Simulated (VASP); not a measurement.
# LaAg (P4/mmm) in VASP: single point with PBEsol

Aim: the single point of LaAg with PBEsol.

Program: VASP 6.6.1. These are calculated values, not measurements. Logs are shortened: lines on timing, memory, paths and dates and some standing lists are left out, and cuts for length are marked.

### Step 1. The cell of the first run

The structure is tetragonal, space group P4/mmm (No. 123). Conventional cell: a = 3.808 Å, b = 3.808 Å, c = 3.818 Å, α = 90.00°, β = 90.00°, γ = 90.00°. La (site symmetry 4/mmm) has 8 Ag at 3.30 Å and 6 La at 3.81 to 3.82 Å within 4.3 Å. Within 4.3 Å of Ag (site symmetry 4/mmm) lie 8 La at 3.30 Å and 6 Ag at 3.81 to 3.82 Å.

### Step 2. Single point, PBEsol

INCAR

```
ALGO = Normal ; EDIFF = 1E-6
ENCUT = 500 ; GGA = PS
GGA_COMPAT = False ; ISIF = 2
ISMEAR = -1 ; LASPH = True
LCHARG = False ; LMAXMIX = 6
LREAL = False ; LWAVE = False
NBANDS = 18 ; NELM = 200
PREC = Accurate ; SIGMA = 0.1
```

KPOINTS

```
k-points
0
Gamma
  4 4 4
```

POSCAR

```
LaAg
1.0
    3.8079900000      0.0000000000      0.0000000000
    0.0000000000      3.8079900000      0.0000000000
    0.0000000000      0.0000000000      3.8182800000
La Ag
1 1
Direct
    0.5000000000      0.5000000000      0.5000000000
    0.0000000000      0.0000000000      0.0000000000
```

Potentials or basis: VASP PAW PBE potentials, release 64 (La, Ag).

Launch:

```console
$ cat potpaw_PBE.64/La/POTCAR potpaw_PBE.64/Ag/POTCAR > POTCAR
$ mpirun -np 1 vasp_std > vasp.out
```

OUTCAR:

```text
EDIFF = 1E-6
   ENCUT = 500
   GGA = PS
   ISIF = 2
   ISMEAR = -1
   LASPH = True
   LREAL = False
   NELM = 200
   PREC = Accurate

 ion  position               nearest neighbor table
   1  0.500  0.500  0.500-   2 3.30   2 3.30   2 3.30   2 3.30   2 3.30   2 3.30   2 3.30   2 3.30

   2  0.000  0.000  0.000-   1 3.30   1 3.30   1 3.30   1 3.30   1 3.30   1 3.30   1 3.30   1 3.30

  LATTYP: Found a simple tetragonal cell.
 ALAT       =     3.8079900000
 C/A-ratio  =     1.0027022130

  Lattice vectors:

 A1 = (   3.8079900000,   0.0000000000,   0.0000000000)
 A2 = (   0.0000000000,   3.8079900000,   0.0000000000)
 A3 = (   0.0000000000,   0.0000000000,   3.8182800000)

Analysis of symmetry for initial positions (statically):
=====================================================================
 Subroutine PRICEL returns:
 Original cell was already a primitive cell.

 Routine SETGRP: Setting up the symmetry group for a
 simple tetragonal supercell.

 Subroutine GETGRP returns: Found 16 space group operations
 (whereof 16 operations were pure point group operations)
 out of a pool of 16 trial point group operations.

The static configuration has the point symmetry D_4h.

Analysis of symmetry for dynamics (positions and initial velocities):
=====================================================================
 Subroutine PRICEL returns:
 Original cell was already a primitive cell.

 Routine SETGRP: Setting up the symmetry group for a
 simple tetragonal supercell.

 Subroutine GETGRP returns: Found 16 space group operations
 (whereof 16 operations were pure point group operations)
 out of a pool of 16 trial point group operations.

The dynamic configuration has the point symmetry D_4h.

 Subroutine INISYM returns: Found 16 space group operations
 (whereof 16 operations are pure point group operations),
 and found     1 'primitive' translations

----------------------------------------------------------------------------------------

                                     Primitive cell

  volume of cell :      55.3681

  direct lattice vectors                    reciprocal lattice vectors
     3.807990000  0.000000000  0.000000000     0.262605732  0.000000000  0.000000000
     0.000000000  3.807990000  0.000000000     0.000000000  0.262605732  0.000000000
     0.000000000  0.000000000  3.818280000     0.000000000  0.000000000  0.261898027

  length of vectors
     3.807990000  3.807990000  3.818280000     0.262605732  0.262605732  0.261898027

  position of ions in fractional coordinates (direct lattice)
     0.500000000  0.500000000  0.500000000
     0.000000000  0.000000000  0.000000000

  ion indices of the primitive-cell ions
   primitive index   ion index
                 1           1
                 2           2

----------------------------------------------------------------------------------------

 KPOINTS: k-points

Automatic generation of k-mesh.
 Grid dimensions read from file:
 generate k-points for:    4    4    4

 Generating k-lattice:

  Cartesian coordinates                     Fractional coordinates (reciprocal lattice)
     0.065651433  0.000000000  0.000000000     0.250000000  0.000000000  0.000000000
     0.000000000  0.065651433  0.000000000     0.000000000  0.250000000  0.000000000
     0.000000000  0.000000000  0.065474507     0.000000000  0.000000000  0.250000000

  Length of vectors
     0.065651433  0.065651433  0.065474507

  Shift w.r.t. Gamma in fractional coordinates (k-lattice)
     0.000000000  0.000000000  0.000000000

 Subroutine IBZKPT returns following result:
 ===========================================

 Found     18 irreducible k-points:

 Following reciprocal coordinates:
            Coordinates               Weight
  0.000000  0.000000  0.000000      1.000000
  0.250000  0.000000  0.000000      4.000000
  0.500000  0.000000  0.000000      2.000000
  0.250000  0.250000  0.000000      4.000000
  0.500000  0.250000  0.000000      4.000000
  0.500000  0.500000  0.000000      1.000000
[... 10 lines left out ...]
  0.500000  0.250000  0.500000      4.000000
  0.500000  0.500000  0.500000      1.000000
   k-points           NKPTS =     18   k-points in BZ     NKDIM =     18   number of bands    NBANDS=     18
   number of dos      NEDOS =    301   number of ions     NIONS =      2
   total plane-waves  NPLWV =  21952
   dimension x,y,z NGX =    28 NGY =   28 NGZ =   28
   dimension x,y,z NGXF=    56 NGYF=   56 NGZF=   56
   ions per type =               1   1
   NGX,Y,Z   is equivalent  to a cutoff of  12.22, 12.22, 12.19 a.u.
   NGXF,Y,Z  is equivalent  to a cutoff of  24.45, 24.45, 24.38 a.u.
 SYSTEM =  unknown system
   PREC   = accura    normal or accurate (medium, high low for compatibility)
   ISTART =      0    job   : 0-new  1-cont  2-samecut
   ICHARG =      2    charge: 1-file 2-atom 10-const
   ISPIN  =      1    spin polarized calculation?
   LNONCOLLINEAR =      F non collinear calculations
   LSORBIT =      F    spin-orbit coupling
   LASPH  =      T    aspherical Exc in radial PAW
   ENCUT  =  500.0 eV  36.75 Ry    6.06 a.u.   6.94  6.94  6.96*2*pi/ulx,y,z
   NELM   =    200;   NELMIN=  2; NELMDL= -5     # of ELM steps
   EDIFF  = 0.1E-05   stopping-criterion for ELM
   LREAL  =      F    real-space projection
   EDIFFG = 0.1E-04   stopping-criterion for IOM
   NSW    =      0    number of steps for IOM
   IBRION =     -1    ionic relax: 0-MD 1-quasi-New 2-CG
   NFREE  =      0    steps in history (QN), initial steepest desc. (CG)
   ISIF   =      2    stress and relaxation
   ISYM   =      2    0-nonsym 1-usesym 2-fastsym
   POTIM  = 0.5000    time-step for ionic-motion
   TEBEG  =    0.0;   TEEND  =   0.0 temperature during run
   PSTRESS=    0.0 pullay stress
   NELECT =      22.0000    total number of electrons
   NUPDOWN=      -1.0000    fix difference up-down
   EMIN   =  10.00;   EMAX   =-10.00  energy-range for DOS
   EFERMI =   0.00;   METHOD = LEGACY
   ISMEAR =    -1;   SIGMA  =   0.10  broadening in eV -4-tet -1-fermi 0-gaus
   EFERMI_NEDOS =   21; number of points for ismear=-14 and -15
   IALGO  =     38    algorithm
   IMIX   =      4    mixing-type and parameters
     AMIX     =   0.40;   BMIX     =  1.00
     AMIX_MAG =   1.60;   BMIX_MAG =  1.00
  volume/ion in A,a.u.               =      27.68       186.82
  Fermi-wavevector in a.u.,A,eV,Ry     =   1.203546  2.274372 19.708343  1.448522
  Thomas-Fermi vector in A             =   2.339296
   LORBIT       =      0    0 simple, 1 ext, 2 COOP (PROOUT), +10 PAW based schemes
   GGA     = PS    functional components
   LHFCALC =     F    Hartree Fock is set to
   AEXX    =    0.0000 exact exchange contribution
   IVDW    =     0    specifies the selected vdW correction
   LEPSILON=     F    determine dielectric tensor
   LRPA    =     F    only Hartree local field effects (RPA)
 non-spin polarized calculation
  energy-cutoff  :      500.00
  volume of cell :       55.37
 maximum number of plane-waves:      1422
 NGX is ok and might be reduce to    28
   NGX = 13   NGY = 13   NGZ = 13

 number of electron      22.0000003 magnetization

 Free energy of the ion-electron system (eV)
  ---------------------------------------------------
  ext. energy  EPLUGINS =         0.00000000
  ---------------------------------------------------
  free energy    TOTEN  =        -9.16542621 eV

  energy without entropy =       -9.09702536  energy(sigma->0) =       -9.13122578

 E-fermi :   7.7873     XC(G=0): -10.4588

 val. band max:        7.7529233474   @ k =   0.5000   0.0000   0.0000
 cond. band min:       7.8805943854   @ k =   0.0000   0.0000   0.2500
 fundamental gap:      0.1276710380
 Fermi energy:         7.7873094544

 k-point     1 :       0.0000    0.0000    0.0000
  band No.  band energies     occupation
      1     -25.2467      2.00000
      2      -8.6134      2.00000
      3      -8.6055      2.00000
      4      -8.6055      2.00000
      5       2.6288      2.00000
      6       2.6306      2.00000
[... 10 lines left out ...]
     17       9.4618      0.00000
     18       9.4618      0.00000

 k-point     2 :       0.2500    0.0000    0.0000
  band No.  band energies     occupation
      1     -25.2184      2.00000
      2      -8.9813      2.00000
      3      -8.5865      2.00000
      4      -8.5787      2.00000
      5       2.7401      2.00000
      6       2.9439      2.00000
[... 10 lines left out ...]
     17       9.5267      0.00000
     18       9.5309      0.00000

 k-point     3 :       0.5000    0.0000    0.0000
  band No.  band energies     occupation
      1     -25.1898      2.00000
      2      -9.3245      2.00000
      3      -8.5594      2.00000
      4      -8.5516      2.00000
      5       2.8584      2.00000
      6       3.2085      2.00000
[... 10 lines left out ...]
     17       9.5909      0.00000
     18       9.5951      0.00000

 k-point     4 :       0.2500    0.2500    0.0000
  band No.  band energies     occupation
      1     -25.1911      2.00000
      2      -8.9543      2.00000
      3      -8.9111      2.00000
      4      -8.5538      2.00000
      5       2.8400      2.00000
      6       3.0001      2.00000
[... 249 lines left out ...]
      4      -8.8480      2.00000
      5       2.8871      2.00000
      6       3.0216      2.00000
[... 10 lines left out ...]
     17       9.6869      0.00000
     18       9.7009      0.00000

 k-point    17 :       0.5000    0.2500    0.5000
  band No.  band energies     occupation
      1     -25.1122      2.00000
      2      -9.1582      2.00000
      3      -9.1496      2.00000
      4      -8.8116      2.00000
      5       2.9656      2.00000
      6       3.0350      2.00000
[... 10 lines left out ...]
     17       9.7419      0.00000
     18       9.7485      0.00000

 k-point    18 :       0.5000    0.5000    0.5000
  band No.  band energies     occupation
      1     -25.0855      2.00000
      2      -9.1224      2.00000
      3      -9.1224      2.00000
      4      -9.1139      2.00000
      5       3.1540      2.00000
      6       3.1553      2.00000
[... 10 lines left out ...]
     17       9.7283      0.00000
     18       9.7300      0.00000

------------------------ aborting loop because EDIFF is reached ----------------------------------------

  FORCE on cell =-STRESS in cart. coord.  units (eV):
  Direction    XX          YY          ZZ          XY          YZ          ZX
  --------------------------------------------------------------------------------------
  -------------------------------------------------------------------------------------
  Total       -1.1146913     -1.1146913     -1.1149654      0.0000000      0.0000000     -0.0000000
  in kB      -32.2556525    -32.2556525    -32.2635831      0.0000000      0.0000000     -0.0000000
  external PRESSURE =     -32.2582960 kB  Pullay stress =       0.0000000 kB

 VOLUME and BASIS-vectors are now :
 -----------------------------------------------------------------------------
  energy-cutoff  :      500.00
  volume of cell :       55.37
      direct lattice vectors                 reciprocal lattice vectors
     3.807990000  0.000000000  0.000000000     0.262605732  0.000000000  0.000000000
     0.000000000  3.807990000  0.000000000     0.000000000  0.262605732  0.000000000
     0.000000000  0.000000000  3.818280000     0.000000000  0.000000000  0.261898027

 POSITION                                       TOTAL-FORCE (eV/Angst)
 -----------------------------------------------------------------------------------
      1.90400      1.90400      1.90914         0.000000      0.000000      0.000000
      0.00000      0.00000      0.00000         0.000000      0.000000      0.000000
 -----------------------------------------------------------------------------------
    total drift:                               -0.000000      0.000000      0.000000

  FREE ENERGIE OF THE ION-ELECTRON SYSTEM (eV)
  ---------------------------------------------------
  free  energy   TOTEN  =        -9.1654262053 eV

  energy  without entropy=       -9.0970253555  energy(sigma->0) =       -9.13122578
```

It took 25 s on 1 thread of Intel Xeon 8481C, shared host; peak memory 0.18 GiB.

What came out:

```
Free energy            : -9.1654 eV
Pressure               : -3.2 GPa
Band gap on the k mesh : zero (bands 11 and 12 overlap by 2.47 eV)
```

Levels at points of the mesh, in eV from the Fermi level:
```tsv
k point	band 9	band 10	band 11	band 12	band 13	band 14
(0.00, 0.00, 0.00)	-4.56	-4.55	0.22	0.23	1.64	1.65
(0.50, 0.00, 0.00)	-4.51	-2.18	-1.76	-0.03	1.39	1.43
(0.50, 0.50, 0.00)	-4.19	-2.53	0.90	0.92	0.92	1.63
(0.00, 0.00, 0.50)	-4.51	-2.19	-1.78	-0.05	1.43	1.43
(0.50, 0.00, 0.50)	-4.20	-2.55	0.87	0.91	0.91	1.64
(0.50, 0.50, 0.50)	-4.18	-1.59	-1.58	-1.58	0.15	1.69
```

Caveat: the k points lie up to 0.41 Å⁻¹ apart, too coarse for converged energies and pressures of a metal; the PAW data sets were made with another functional, which shifts forces and pressure a little; spin-orbit coupling is left out, which moves the levels of the heavy elements.

The gap in the log of VASP goes by the Fermi energy; the results here count the filled bands.